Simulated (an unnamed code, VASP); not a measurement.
**Cross-check of Na8Ca4Si22B10O67 (glassy 63SiO2-14B2O3-11Na2O-11CaO (mol %)) between VASP and the unnamed code**

Wanted: the spread between two codes on one cell, functional and k mesh. Of the first pair: The structure shown is the start of the unnamed-code relaxation below; VASP solves that cell, so the two are compared at the walk's first step.

Method: plane waves, with VASP 6.6.1 beside it; PBE, in the unnamed code.

**1. Starting point**

The cell holds 111 atoms: 22 Si, 10 B, 8 Na, 4 Ca and 67 O. Its edges and angles: a = 11.269 Å, b = 11.269 Å, c = 11.269 Å, α = 90.0°, β = 90.0°, γ = 90.0°. As first built, before any earlier steps moved the atoms or strained the cell (in the runner's words): 111 atoms (22 Si, 10 B, 8 Na, 4 Ca, 67 O) placed at random at 2.33 g/cm^3, melted at 3000 K for 20 ps at fixed volume with the Buckingham and Coulomb pair potential of Guillot and Sator (Geochim. Cosmochim. Acta 71, 1249 (2007)) with the boron terms of Wang et al. (J. Non-Cryst. Solids 498, 294 (2018)). Quenched from 3000 K to 300 K at 300 K/ps and fixed volume, held 10 ps at zero pressure.

**2. The unnamed code: relaxation, PBE**

The unnamed code runs on its default PAW (the set named soft_2) files.

The two programs are compared at the cell with which this relaxation starts, whose forces are those of its first step.

File input.yaml:

```yaml
crystal:
  lattice:
    - [11.26868, 0.0, 0.0]
    - [0.0, 11.26868, 0.0]
    - [0.0, 0.0, 11.26868]
  atoms:
    - { symbol: Si, position: [0.05049, 0.0553, 0.22253] }
    - { symbol: Si, position: [0.40946, 0.83947, 0.32086] }
    - { symbol: Si, position: [0.61916, 0.8086, 0.16518] }
    - { symbol: Si, position: [0.05368, 0.41032, 0.264] }
    - { symbol: Si, position: [0.76726, 0.26121, 0.94238] }
    - { symbol: Si, position: [0.66876, 0.58593, 0.32154] }
    - { symbol: Si, position: [0.80541, 0.36422, 0.38262] }
    - { symbol: Si, position: [0.05707, 0.20696, 0.70276] }
    - { symbol: Si, position: [0.62025, 0.83279, 0.87882] }
    - { symbol: Si, position: [0.09229, 0.04634, 0.49726] }
    - { symbol: Si, position: [0.85179, 0.60439, 0.81979] }
    - { symbol: Si, position: [0.8182, 0.91782, 0.73598] }
    - { symbol: Si, position: [0.6966, 0.59507, 0.5832] }
    - { symbol: Si, position: [0.24623, 0.35297, 0.6548] }
    - { symbol: Si, position: [0.48645, 0.47116, 0.705] }
    - { symbol: Si, position: [0.63506, 0.49645, 0.9464] }
    - { symbol: Si, position: [0.52473, 0.8195, 0.57987] }
    - { symbol: Si, position: [0.16205, 0.09677, 0.00602] }
    - { symbol: Si, position: [0.3502, 0.10265, 0.42471] }
    - { symbol: Si, position: [0.49382, 0.07055, 0.65711] }
    - { symbol: Si, position: [0.94382, 0.82625, 0.50846] }
    - { symbol: Si, position: [0.38106, 0.57217, 0.31792] }
    - { symbol: B, position: [0.99952, 0.26249, 0.06935] }
    - { symbol: B, position: [0.41051, 0.531, 0.05988] }
    - { symbol: B, position: [0.89524, 0.36952, 0.78018] }
    - { symbol: B, position: [0.40586, 0.72724, 0.757] }
    - { symbol: B, position: [0.03919, 0.0039, 0.82682] }
    - { symbol: B, position: [0.27169, 0.03697, 0.79958] }
    - { symbol: B, position: [0.26338, 0.33705, 0.38622] }
    - { symbol: B, position: [0.65703, 0.07736, 0.8252] }
[... 75 atom lines left out ...]
    - { symbol: O, position: [0.34519, 0.22747, 0.35794] }
    - { symbol: O, position: [0.74378, 0.81748, 0.80757] }
    - { symbol: O, position: [0.91858, 0.47366, 0.84387] }
    - { symbol: O, position: [0.58713, 0.49896, 0.60135] }
    - { symbol: O, position: [0.58754, 0.97362, 0.85863] }
    - { symbol: O, position: [0.9768, 0.32907, 0.69904] }
kpoints:
  mp_grid: { grid: [1, 1, 1] }
hamiltonian:
  xc: pbe
scf:
  occupations: { method: fixed }
output:
  forces: true
relax:
  f_tol: 0.05
  max_steps: 150
  cell: {}
```

On the command line:

```
dft run input.yaml --threads 4 --pin off --max-ram 8192MiB --backend cpu --events-out ev --progress --plain --runs-dir out
```

Numbers of over 12 decimals in the logs are rounded to 6 here.

The program printed:

```text
Engine: dft, x86_64-unknown-linux-gnu
Pseudopotentials: kind: paw
Pseudopotential: Si, paw, valence charge 4, recommended cutoff 420 eV (normal), Si.paw
Pseudopotential: B, paw, valence charge 3, recommended cutoff 420 eV (normal), B.paw
Pseudopotential: Na, paw, valence charge 9, recommended cutoff 420 eV (normal), Na.paw
Pseudopotential: Ca, paw, valence charge 10, recommended cutoff 420 eV (normal), Ca.paw
Pseudopotential: O, paw, valence charge 6, recommended cutoff 420 eV (normal), O.paw
Functional definition: PBE
  parameter kappa = 0.804
  parameter beta = 0.066725
  exchange = pbe_x(kappa = kappa, mu = beta*pi^2/3)
  correlation = pbe_c(beta = beta)
Crystal: 111 atoms, lattice volume = 1430.932 Å³
Basis set: ecut = 420 eV, 28017 PW (Γ), exchange–correlation on 160×160×160 points (8 copies of the dense FFT grid, shifted against one another)
Bands: 427, of which v1, the nominal top of the filled ones, is band 316 counted from 1 (315 counted from 0)
Symmetry: 1 space group operations
Space group: P1 (ITA 1), of the structure as read, at distance tolerance 1.1e-4 Å
k-points: 1
Non-local potential: Si, projectors of the file, l = 0: 2, l = 1: 2, l = 2: 2
Non-local potential: B, projectors of the file, l = 0: 2, l = 1: 2, l = 2: 1
Non-local potential: Na, projectors of the file, l = 0: 3, l = 1: 2, l = 2: 1
Non-local potential: Ca, projectors of the file, l = 0: 3, l = 1: 2, l = 2: 2
Non-local potential: O, projectors of the file, l = 0: 2, l = 1: 2, l = 2: 1
PAW form: soft (Blöchl's): semilocal exchange-correlation on the pseudo side does not see the compensation charge
PAW one-centre angular grid: Si, 110 points (default); XC on 64 Gauss nodes
PAW one-centre angular grid: B, 110 points (default); XC on 64 Gauss nodes
PAW one-centre angular grid: Na, 110 points (default); XC on 64 Gauss nodes
PAW one-centre angular grid: Ca, 110 points (default); XC on 64 Gauss nodes
PAW one-centre angular grid: O, 110 points (default); XC on 64 Gauss nodes
Initial density: superposition of atomic densities (neutral atoms: chi_scale 0, normalization atom), corrected by the library's trained network
Initial wavefunctions: pseudopotential atomic-orbital guess
Functional: x = pbe(κ = 0.804, μ = 0.219515), c = pbe(β = 0.066725)
SCF iter   1: F=—  HF=-72831.506641 eV  |F-HF|=—  |Δ(HF+E_count)|=         —  Δρ=4.19e-3  dr2=5.17e-1  ethr=1.77e-3  ⟨swp⟩=6.0  Hψ=1478  notcnv=0  defer=108
preconditioner: auto → Resta (q_TF=auto, 2.381 Å⁻¹)  ε∞=2.9  [insulator: Δε(μ)=2.166 eV  Ē_g=17.405 eV  n_scr=340 (ndim 8)  ℏωp=24.2 eV  f_vac=0.156  ε∞_Penn≈2.9]
SCF iter   2: F=—  HF=-72831.413220 eV  |F-HF|=—  |Δ(HF+E_count)|=   9.34e-2  Δρ=2.67e-3  dr2=1.08e-1  ethr=8.19e-5  ⟨swp⟩=4.0  Hψ=650  notcnv=0  defer=109
SCF iter   3: F=—  HF=-72831.394940 eV  |F-HF|=—  |Δ(HF+E_count)|=   1.83e-2  Δρ=1.01e-3  dr2=3.76e-2  ethr=1.71e-5  ⟨swp⟩=3.0  Hψ=629  notcnv=0  defer=96
automatic band count: iteration 3 solves 414 bands in place of 427: the levels show a gap, and the empty bands left out lie too high to hold charge; the band table lists the bands solved (type scf.n_extra_bands for more)
SCF iter   4: F=—  HF=-72831.386634 eV  |F-HF|=—  |Δ(HF+E_count)|=   8.31e-3  Δρ=4.54e-4  dr2=3.42e-3  ethr=5.95e-6  ⟨swp⟩=4.0  Hψ=535  notcnv=0  defer=96
SCF iter   5: F=—  HF=-72831.386426 eV  |F-HF|=—  |Δ(HF+E_count)|=   2.08e-4  Δρ=2.19e-4  dr2=6.82e-4  ethr=5.42e-7  ⟨swp⟩=3.0  Hψ=639  notcnv=0  defer=96
SCF iter   6: F=—  HF=-72831.386486 eV  |F-HF|=—  |Δ(HF+E_count)|=   5.97e-5  Δρ=6.85e-5  dr2=6.66e-5  ethr=1.08e-7  ⟨swp⟩=3.0  Hψ=545  notcnv=0  defer=96
SCF iter   7: F=—  HF=-72831.383308 eV  |F-HF|=—  |Δ(HF+E_count)|=   3.18e-3  Δρ=3.74e-5  dr2=1.87e-5  ethr=1.05e-8  ⟨swp⟩=2.0  Hψ=620  notcnv=0  defer=96
SCF iter   8: F=—  HF=-72831.383313 eV  |F-HF|=—  |Δ(HF+E_count)|=   4.61e-6  Δρ=1.21e-5  dr2=2.37e-6  ethr=2.96e-9  ⟨swp⟩=2.0  Hψ=532  notcnv=0  defer=96
SCF iter   9: F=—  HF=-72831.383314 eV  |F-HF|=—  |Δ(HF+E_count)|=   1.03e-6  Δρ=4.41e-6  dr2=3.12e-7  ethr=3.76e-10  ⟨swp⟩=3.0  Hψ=539  notcnv=0  defer=96
SCF iter  10: F=-72831.383314 eV  HF=-72831.383314 eV  |F-HF|=2.79e-8  |Δ(HF+E_count)|=   2.12e-7  Δρ=2.75e-6  dr2=9.51e-8  ethr=1.58e-11  ⟨swp⟩=5.0  Hψ=1261  notcnv=0
SCF 1 converged in 10 iterations: F = -72831.383314 eV  dr2 = 9.51e-8
  greatest PAW one-centre occupation: 0.999 electrons in one spin orbital (limit 2), on the Na atom at site 39 (counted from 0), in its partial waves of l = 0
relax step   1: F+E_penalty+E_count = -72831.38331389 eV  Δ(F+E_penalty+E_count) = +0.000e0 eV  max|allowed force component| = 5.290e0 eV/Å  Δτ_max = 0.0000 Å  P = -0.235 GPa  Ω = 1430.932 Å³  (10 SCF iters, dr2 threshold 1.00e-7 eV, accepted)
Crystal: 111 atoms, lattice volume = 1421.602 Å³
[...]
- { symbol: Si, position: [0.771375, 0.253573, 0.939471] }
    - { symbol: Si, position: [0.668518, 0.598732, 0.326971] }
    - { symbol: Si, position: [0.810547, 0.382469, 0.396145] }
    - { symbol: Si, position: [0.060949, 0.204099, 0.692573] }
    - { symbol: Si, position: [0.613599, 0.846330, 0.891685] }
    - { symbol: Si, position: [0.100127, 0.052550, 0.486197] }
    - { symbol: Si, position: [0.836679, 0.590973, 0.825011] }
    - { symbol: Si, position: [0.834022, 0.908578, 0.739607] }
    - { symbol: Si, position: [0.683381, 0.609748, 0.597305] }
    - { symbol: Si, position: [0.241511, 0.383200, 0.638670] }
    - { symbol: Si, position: [0.479280, 0.478689, 0.723183] }
    - { symbol: Si, position: [0.616174, 0.458743, 0.944516] }
    - { symbol: Si, position: [0.507449, 0.814412, 0.596255] }
    - { symbol: Si, position: [0.157100, 0.089360, 0.00606336] }
    - { symbol: Si, position: [0.354378, 0.113344, 0.427399] }
    - { symbol: Si, position: [0.491294, 0.074023, 0.651408] }
    - { symbol: Si, position: [0.965468, 0.821085, 0.517479] }
    - { symbol: Si, position: [0.390753, 0.586209, 0.298122] }
    - { symbol: B, position: [0.997495, 0.239894, 0.081561] }
    - { symbol: B, position: [0.406698, 0.518570, 0.061118] }
    - { symbol: B, position: [0.898258, 0.365011, 0.772727] }
    - { symbol: B, position: [0.396461, 0.719971, 0.797258] }
    - { symbol: B, position: [0.053325, 0.00348867, 0.825009] }
    - { symbol: B, position: [0.273047, 0.046508, 0.803566] }
    - { symbol: B, position: [0.259520, 0.355974, 0.380566] }
    - { symbol: B, position: [0.664481, 0.073428, 0.808459] }
    - { symbol: B, position: [0.982305, 0.835436, 0.265802] }
    - { symbol: B, position: [0.058063, 0.649612, 0.159126] }
    - { symbol: Na, position: [0.299806, 0.781715, 0.054593] }
    - { symbol: Na, position: [0.475503, 0.195167, 0.893197] }
    - { symbol: Na, position: [0.144273, 0.700401, 0.379235] }
    - { symbol: Na, position: [0.499749, 0.365567, 0.453704] }
    - { symbol: Na, position: [0.721499, 0.865241, 0.423863] }
    - { symbol: Na, position: [0.184672, 0.802477, 0.687126] }
    - { symbol: Na, position: [0.798592, 0.104120, 0.239400] }
    - { symbol: Na, position: [0.251978, 0.311503, 0.117858] }
    - { symbol: Ca, position: [0.187726, 0.567124, 0.890809] }
    - { symbol: Ca, position: [0.778544, 0.218106, 0.598687] }
    - { symbol: Ca, position: [-0.011965, 0.508207, 0.579399] }
    - { symbol: Ca, position: [0.957423, 0.816515, 0.00980884] }
    - { symbol: O, position: [0.968688, 0.720603, 0.205453] }
    - { symbol: O, position: [0.213281, 0.361094, 0.500044] }
    - { symbol: O, position: [0.802188, 0.418762, 0.534821] }
    - { symbol: O, position: [0.415359, 0.591162, 0.772616] }
    - { symbol: O, position: [0.071502, 0.986264, 0.952421] }
    - { symbol: O, position: [0.770006, 0.039692, 0.735964] }
    - { symbol: O, position: [0.681448, 0.345141, 1.006720] }
    - { symbol: O, position: [0.379255, 0.986630, 0.354164] }
    - { symbol: O, position: [0.795680, 0.306261, 0.800379] }
    - { symbol: O, position: [0.767617, 0.245607, 0.394906] }
    - { symbol: O, position: [0.324819, 0.460574, 1.002244] }
    - { symbol: O, position: [0.109367, 0.225110, 0.00603527] }
    - { symbol: O, position: [0.173742, 0.992405, 0.762829] }
    - { symbol: O, position: [0.025324, 0.145265, 0.567691] }
    - { symbol: O, position: [0.104538, 0.874762, 0.277490] }
    - { symbol: O, position: [0.938639, 0.933648, 0.189064] }
    - { symbol: O, position: [0.481549, 0.832877, 0.206575] }
    - { symbol: O, position: [0.924584, 0.680890, 0.879530] }
    - { symbol: O, position: [0.332013, 0.467614, 0.358645] }
    - { symbol: O, position: [0.337481, 0.719344, 0.341809] }
    - { symbol: O, position: [0.012468, 0.122494, 0.800368] }
    - { symbol: O, position: [0.389389, 0.781170, 0.670131] }
    - { symbol: O, position: [0.714049, 0.555895, 0.897288] }
    - { symbol: O, position: [0.060645, 0.081415, 0.354569] }
[...]
- { symbol: O, position: [0.278826, 0.090719, 0.918549] }
    - { symbol: O, position: [0.594247, 0.152407, 0.715864] }
    - { symbol: O, position: [0.343660, 0.244237, 0.360593] }
    - { symbol: O, position: [0.744223, 0.825259, 0.823399] }
    - { symbol: O, position: [0.927082, 0.472989, 0.810418] }
    - { symbol: O, position: [0.583742, 0.502833, 0.619830] }
    - { symbol: O, position: [0.582799, 0.982422, 0.849875] }
    - { symbol: O, position: [0.968691, 0.317629, 0.685199] }
```

Wall time 3.9 min (4 threads of Intel Xeon Platinum 8375C at 2.90GHz (Ice Lake), shared host); peak memory 1.9 GiB.

In the SCF lines HF is the Harris–Foulkes energy and dr2 the Hartree energy of the density residual, in eV; the loop may stop once dr2 is under the threshold and the program's other checks hold. Hψ counts applications of the Hamiltonian.

**3. VASP: single point, PBE, start cell, pair 1**

The same cell, functional and mesh now go to VASP, with its own data sets.

Lines of VASP's logs that name or quote its potential files are left out.

File INCAR:

```
SYSTEM = Na8Ca4Si22B10O67
PREC = Accurate
ENCUT = 520
EDIFF = 1E-06
NELM = 120
ISMEAR = 0
SIGMA = 0.01
LREAL = Auto
ALGO = Normal
GGA = PE
NBANDS = 400
LORBIT = 11
LWAVE = .FALSE.
LCHARG = .FALSE.
ISIF = 2
LASPH = .TRUE.
GGA_COMPAT = .FALSE.
EFERMI = MIDGAP
NCORE = 4
```

File POSCAR:

```
Na8Ca4Si22B10O67
1.0
   11.2686800000      0.0000000000      0.0000000000
    0.0000000000     11.2686800000      0.0000000000
    0.0000000000      0.0000000000     11.2686800000
Si B Na Ca O
22 10 8 4 67
Direct
    0.0504939354      0.0553037268      0.2225282819
    0.4094623328      0.8394683317      0.3208627807
    0.6191585882      0.8086040246      0.1651834998
    0.0536797566      0.4103231257      0.2639972029
    0.7672593418      0.2612107186      0.9423818939
    0.6687562341      0.5859337562      0.3215372164
    0.8054093292      0.3642218964      0.3826180174
    0.0570696834      0.2069630161      0.7027619916
    0.6202501092      0.8327860938      0.8788163299
    0.0922912000      0.0463408314      0.4972632110
    0.8517856572      0.6043919962      0.8197943326
    0.8181969849      0.9178182360      0.7359779495
    0.6966033289      0.5950741347      0.5832005168
    0.2462311469      0.3529694694      0.6547971901
    0.4864456174      0.4711643245      0.7049982784
    0.6350610719      0.4964467888      0.9464018856
    0.5247287171      0.8195014855      0.5798727091
    0.1620509234      0.0967726477      0.0060166763
    0.3502007334      0.1026473376      0.4247081291
    0.4938200393      0.0705495231      0.6571133442
    0.9438195068      0.8262458425      0.5084623931
    0.3810561663      0.5721699436      0.3179165617
    0.9995225705      0.2624885967      0.0693515123
    0.4105094829      0.5310027439      0.0598827902
    0.8952423886      0.3695197663      0.7801801098
    0.4058594263      0.7272369080      0.7570008200
    0.0391882634      0.0038957535      0.8268226625
    0.2716910943      0.0369697249      0.7995790101
    0.2633760121      0.3370492374      0.3862209238
    0.6570334769      0.0773559991      0.8251986923
[... 75 atom lines left out ...]
    0.3451868364      0.2274711856      0.3579389955
    0.7437783307      0.8174781785      0.8075657486
    0.9185814133      0.4736579617      0.8438699120
    0.5871317670      0.4989581743      0.6013481615
    0.5875399781      0.9736189154      0.8586276299
    0.9767958625      0.3290713730      0.6990437212
```

File KPOINTS:

```
Automatic mesh
0
Gamma
1 1 1
0 0 0
```

The projector-augmented-wave data sets are Si, B, Na_pv, Ca_sv and O (PBE family, release 64).

On the command line:

```
mpirun -np 16 vasp_gam
```

The program printed:

```text
[banner, memory and clock lines left out]
running   16 mpi-ranks, on    1 nodes
[...]
LDA part: xc-table for (Slater+PW92), standard interpolation
 POSCAR, INCAR and KPOINTS ok, starting setup
[...]
entering main loop
       N       E                     dE             d eps       ncg     rms          rms(c)
DAV:   1     0.753134860838E+04    0.75313E+04   -0.34499E+05   800   0.165E+03
DAV:   2     0.970602003160E+02   -0.74343E+04   -0.69711E+04   928   0.447E+02
DAV:   3    -0.864806019608E+03   -0.96187E+03   -0.94194E+03   888   0.180E+02
DAV:   4    -0.916617382523E+03   -0.51811E+02   -0.51225E+02  1016   0.453E+01
[...]
DAV:  18    -0.811174926492E+03   -0.35606E-06   -0.20738E-05   880   0.926E-03    0.885E-03
DAV:  19    -0.811174928507E+03   -0.20151E-05   -0.86090E-06   904   0.748E-03    0.499E-03
DAV:  20    -0.811174928665E+03   -0.15722E-06   -0.32860E-06   824   0.525E-03
   1 F= -.81117493E+03 E0= -.81117493E+03  d E =0.000000E+00
```

OUTCAR, selected parts (step 3):

```text
  Total        2.9078003     -4.7627234      0.5380021     -1.3439962     -0.5903992     -2.8279090
  in kB        3.2557873     -5.3326957      0.6023868     -1.5048371     -0.6610544     -3.1663351
  external PRESSURE =      -0.4915072 kB  Pullay stress =       0.0000000 kB

 POSITION                                       TOTAL-FORCE (eV/Angst)
 -----------------------------------------------------------------------------------
      0.56900      0.62320      2.50760        -0.049764     -0.999721     -0.502710
      4.61410      9.45970      3.61570         2.403302      0.379281      2.677364
      6.97710      9.11190      1.86140         0.147013      4.704390      0.759647
      0.60490      4.62380      2.97490         1.030636     -1.527064     -1.286945
      8.64600      2.94350     10.61940         0.019368      2.284944     -0.206942
      7.53600      6.60270      3.62330        -1.197672     -0.626703      0.446020
      9.07590      4.10430      4.31160         0.558220      0.911936      2.084355
      0.64310      2.33220      7.91920        -0.823616     -1.914803      1.958332
      6.98940      9.38440      9.90310        -2.889311      0.587840      0.403907
      1.04000      0.52220      5.60350         0.449561     -1.234726     -2.671015
[...]
0.24670      1.55510      6.55670        -0.864054      0.704367     -0.069456
      1.29430      9.67020      3.31800         0.536248      0.480918     -0.226163
     10.86410     10.58070      2.06300        -1.348603      1.186008     -1.142001
[...]
-----------------------------------------------------------------------------------
    total drift:                               -0.016861      0.001164      0.010973

  FREE ENERGIE OF THE ION-ELECTRON SYSTEM (eV)
  ---------------------------------------------------
  free  energy   TOTEN  =      -811.1749286646 eV

  energy  without entropy=     -811.1749286646  energy(sigma->0) =     -811.17492866

[... 3 further parts left out ...]
[key lines of the parts left out:]
E-fermi :   4.3345
```

The run ends at a pressure of -0.05 GPa, with forces up to 5.5 eV/Å.

**4. Comparison**

Known differences besides the potentials themselves: fixed occupations in the unnamed code, narrow Gaussian smearing in VASP; the data sets hold 632 valence electrons in the unnamed code (on its default PAW (the set named soft_2) files) and 616 in VASP; the cutoff is 420 eV in the unnamed code and 520 eV in VASP (PREC = Accurate, projectors in real space). Total energies have different zeros and are not compared.

Forces on 9 of the 111 atoms, those with the largest forces and the largest differences (eV/Å; atoms numbered as in POSCAR):

| atom | unnamed code x, y, z | VASP x, y, z |
| --- | --- | --- |
| Si2 | 2.439, 0.359, 2.669 | 2.403, 0.379, 2.677 |
| Si3 | 0.138, 4.743, 0.815 | 0.147, 4.704, 0.760 |
| Si14 | 0.887, 2.695, -2.887 | 0.946, 2.670, -2.898 |
| Si15 | 0.203, 5.290, 1.512 | 0.214, 5.240, 1.495 |
| B24 | -0.379, -2.203, -2.252 | -0.374, -2.149, -2.206 |
| B31 | 3.411, -1.478, 1.652 | 3.299, -1.534, 1.650 |
| B32 | 0.697, 2.563, -2.007 | 0.693, 2.546, -1.976 |
| O54 | -0.908, -2.191, -0.473 | -0.940, -2.274, -0.484 |
| O59 | 0.445, 0.464, -0.248 | 0.536, 0.481, -0.226 |

The forces differ by 24 meV/Å r.m.s., which is 2.2 % of the r.m.s. force of 1.091 eV/Å (both taken over all components).

**5. The unnamed code: relaxation, PBE**

This run makes the geometry at which the two programs are then compared. The cell compared in this pair holds 1449.03 Å³, against 1430.93 Å³ for the pair before.

The structure compared here is the end of the unnamed-code relaxation.

This is the run of step 2 again, met here at its other cell.

(Part 1 of 2 ends here.)

[Lines on the potential files, build, host, timing and source positions are cut from VASP's logs without a mark.]

[Logs are printed without paths, hosts, clocks, repeated set-up lines and the standing remarks that a program may print on its own settings, such as how far it seeks lower states.]

[Hosts, paths, dates, database ids (printed as entryN), source tags and the programs' standing remarks are cut or masked in the printed files.]

[VASP runs that did not converge can be left out without a line of their own.]
